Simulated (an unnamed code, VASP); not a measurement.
# MoS2 in two plane-wave programs, part 2 of 2

One calculation is typed for both programs; each brings its own data sets. How far apart do they land? The cell is taken from a series of runs on this material, whose earlier steps may have relaxed, scaled, displaced or heated it; both programs get it as it stands.

VASP 6.6.1 and the unnamed code.

So far. Step 5 (VASP: single point, LDA, pair 2): The run ends at a pressure of -0.48 GPa, with forces up to 0.12 eV/Å.

## Step 7: Comparison

Both answers:

```tsv
quantity	unnamed code	VASP	difference
pressure (GPa)	-0.46	-0.48	+0.01
gap on the k mesh (eV)	1.656	1.669	-0.012
```

Forces (eV/Å; atoms numbered as in POSCAR):

```tsv
atom	unnamed code x, y, z	VASP x, y, z
Mo1	0.000, 0.000, 0.000	0.000, 0.000, 0.000
S2	0.000, 0.000, 0.120	0.000, 0.000, 0.117
S3	0.000, 0.000, -0.120	0.000, 0.000, -0.117
```

The forces differ by 1.1 meV/Å r.m.s., which is 2.0 % of the r.m.s. force of 0.055 eV/Å (both taken over all components). A gap on the mesh is an upper bound, since the band edges may lie between its points.

## Step 8: VASP: single point, LDA, pair 3

With cell and atoms fixed, the geometry can't cause a difference; cores, projectors, grids and the points listed under the comparison can. The cell compared in this pair holds 152.20 Å³, against 147.64 Å³ for the pair before.

File INCAR:

```
SYSTEM = MoS2
PREC = Accurate
ENCUT = 500
EDIFF = 1E-06
NELM = 120
ISMEAR = 0
SIGMA = 0.08
LREAL = .FALSE.
ALGO = Normal
GGA = PW92
NBANDS = 19
LASPH = .TRUE.
LORBIT = 11
LWAVE = .FALSE.
LCHARG = .FALSE.
ISIF = 2
GGA_COMPAT = .FALSE.
EFERMI = MIDGAP
KPAR = 2
```

File POSCAR:

```
MoS2
1.0
   -2.7575340900      1.5920630200      0.0000000000
    0.0000000300     -3.1841260800      0.0000000000
    0.0000000000      0.0000000000     17.3345999500
Mo S
1 2
Direct
    0.0000000000      0.0000000000      0.0000000000
    0.3333333333      0.6666666667      0.0894929800
    0.3333333333      0.6666666667      0.9105070200
```

File KPOINTS:

```
Automatic mesh
0
Gamma
12 12 2
0 0 0
```

The projector-augmented-wave data sets are Mo_sv and S (LDA family, release 64).

Launch:

```sh
mpirun -np 2 vasp_std
```

Numbers of over 12 decimals in the logs are rounded to 6 here.

The program printed:

```text
[... set-up lines as in an earlier step ...]
 entering main loop
       N       E                     dE             d eps       ncg     rms          rms(c)
DAV:   1     0.155072320941E+03    0.15507E+03   -0.12201E+04  1876   0.110E+03
DAV:   2    -0.155261883567E+02   -0.17060E+03   -0.16705E+03  1959   0.263E+02
DAV:   3    -0.256595974328E+02   -0.10133E+02   -0.10038E+02  1804   0.564E+01
DAV:   4    -0.258500820022E+02   -0.19048E+00   -0.19024E+00  1849   0.828E+00
[...]
DAV:  20    -0.243181187357E+02   -0.53805E-05   -0.33658E-07  1330   0.214E-03    0.322E-04
DAV:  21    -0.243181199383E+02   -0.12026E-05   -0.59457E-08  1129   0.609E-04    0.175E-04
DAV:  22    -0.243181201482E+02   -0.20990E-06   -0.70097E-09   950   0.357E-04
   1 F= -.24318120E+02 E0= -.24318120E+02  d E =-.816347E-46
```

From OUTCAR (step 8):

```text
  Total       -2.2868701     -2.2868701     -1.2512693      0.0000000      0.0000000     -0.0000000
  in kB      -24.0728278    -24.0728278    -13.1715355      0.0000001      0.0000000     -0.0000000
  external PRESSURE =     -20.4390637 kB  Pullay stress =       0.0000000 kB

 POSITION                                       TOTAL-FORCE (eV/Angst)
 -----------------------------------------------------------------------------------
      0.00000      0.00000      0.00000         0.000000     -0.000000      0.000000
     -0.91918     -1.59206      1.55133        -0.000000      0.000000     -0.394695
     -0.91918     -1.59206     15.78327        -0.000000      0.000000      0.394695
 -----------------------------------------------------------------------------------
    total drift:                               -0.000000      0.000000     -0.000000

  FREE ENERGIE OF THE ION-ELECTRON SYSTEM (eV)
  ---------------------------------------------------
  free  energy   TOTEN  =       -24.3181201482 eV

  energy  without entropy=      -24.3181201482  energy(sigma->0) =      -24.31812015

[... 1 part as in an earlier step ...]

[... 2 further parts left out ...]
[key lines of the parts left out:]
E-fermi :  -0.8148
```

The run ends at a pressure of -2.04 GPa, with forces up to 0.39 eV/Å.

## Step 9: unnamed code: single point, LDA, pair 3

The same cell, functional (in two slightly different forms), mesh and smearing now go to the unnamed code, which takes its cutoff from its data sets.

The cell is taken from a series of runs on this material, whose earlier steps may have relaxed, scaled, displaced or heated it; both programs get it as it stands.

File input.yaml:

```yaml
crystal:
  lattice:
    - [-2.75753409, 1.59206302, 0.0]
    - [3.0e-08, -3.18412608, 0.0]
    - [0.0, 0.0, 17.33459995]
  atoms:
    - { symbol: Mo, position: [0.0, 0.0, 0.0] }
    - { symbol: S, position: [0.33333333, 0.66666667, 0.08949298] }
    - { symbol: S, position: [0.33333333, 0.66666667, 0.91050702] }
kpoints:
  mp_grid: { grid: [12, 12, 2] }
  band_path:
    path:
      - [[0.0, 0.0, 0.0], [0.5, 0.0, 0.0], [0.33333333, 0.33333333, 0.0], [0.0, 0.0, 0.0], [0.0, 0.0, 0.5], [0.5, 0.0, 0.5], [0.33333333, 0.33333333, 0.5], [0.0, 0.0, 0.5]]
      - [[0.5, 0.0, 0.5], [0.5, 0.0, 0.0]]
      - [[0.33333333, 0.33333333, 0.5], [0.33333333, 0.33333333, 0.0]]
    npoints: 10
hamiltonian:
  xc: lda
scf:
  occupations: { method: gaussian, width: 0.08 }
  n_extra_bands: 19
  max_iter: 150
output:
  eigenvalues: true
  forces: true
  stress: true
  fatbands: true
  write_density: true
  write_potential: true
  elf: true
  volumetric_format: npy
```

Launch:

```sh
dft run input.yaml --threads 4 --pin off --max-ram 9216MiB --backend cpu --events-out ev --progress --plain --runs-dir out
```

The program printed:

```text
[...]
Crystal: 3 atoms, lattice volume = 152.204 Å³
Basis set: ecut = 420 eV, 3021 PW (Γ)
Bands: 32, of which v1, the nominal top of the filled ones, is band 13 counted from 1 (12 counted from 0)
Symmetry: 12 space group operations
[...]
k-points: 38 of 288 (time reversal used)
[...]
k-point 0: bands = [... 9 lower, -2.2166, -2.0274, -2.0274, -0.4513, 2.2763, 2.2763, 2.5671, 2.5671, ... 15 higher]
  k-point 1: bands = [... 9 lower, -2.2166, -2.0274, -2.0274, -0.4513, 2.2763, 2.2763, 2.5671, 2.5671, ... 15 higher]
  k-point 2: bands = [... 9 lower, -2.7526, -2.1904, -1.6392, -0.5041, 2.1329, 2.2794, 2.4481, 2.4590, ... 15 higher]
  k-point 37: bands = [... 9 lower, -4.0024, -3.3396, -2.5588, -0.5260, 1.1304, 2.5785, 3.0791, 4.3768, ... 15 higher]
[key lines of the parts left out:]
SCF converged after 8 iterations
Free energy (F): -6584.730696 eV
Fermi energy:    0.338194 eV
P = ⅓ Tr σ = -2.0367 GPa (-20.367 kbar)
```

The job ended after 14 s (4 threads of Arm Neoverse V2, shared host; peak memory 0.59 GiB).

## Step 10: Comparison

Compared:

```tsv
quantity	unnamed code	VASP	difference
pressure (GPa)	-2.04	-2.04	+0.01
gap on the k mesh (eV)	1.582	1.593	-0.011
```

Forces (eV/Å; atoms numbered as in POSCAR):

```tsv
atom	unnamed code x, y, z	VASP x, y, z
Mo1	0.000, 0.000, 0.000	0.000, 0.000, 0.000
S2	0.000, 0.000, -0.395	0.000, 0.000, -0.395
S3	0.000, 0.000, 0.395	0.000, 0.000, 0.395
```

The forces differ by 0.0 meV/Å r.m.s., which is 0.0 % of the r.m.s. force of 0.186 eV/Å (both taken over all components). A gap on the mesh is an upper bound, since the band edges may lie between its points.

## Step 11: Outcome

```yaml
difference_in_gap_on_the_k_mesh_single_point_lda_pair_1: -0.011 eV
r_m_s_force_difference_single_point_lda_pair_2: 1.1 meV/Å
difference_in_gap_on_the_k_mesh_single_point_lda_pair_3: -0.011 eV
```

In words: The difference in gap on the k mesh is -0.011 eV (single point, LDA, pair 3), within the 0.08 eV picked in this series as the mark of a large difference. 2 further pairs of this series are not shown here. How closely two codes agree says nothing of how well the functional describes the real material.

[Lines on the potential files, build, host, timing and source positions are cut from VASP's logs without a mark.]

[Logs are printed without paths, hosts, clocks, repeated set-up lines and the standing remarks that a program may print on its own settings, such as how far it seeks lower states.]

[Hosts, paths, dates, database ids (printed as entryN), source tags and the programs' standing remarks are cut or masked in the printed files.]

[VASP runs that did not converge can be left out without a line of their own.]
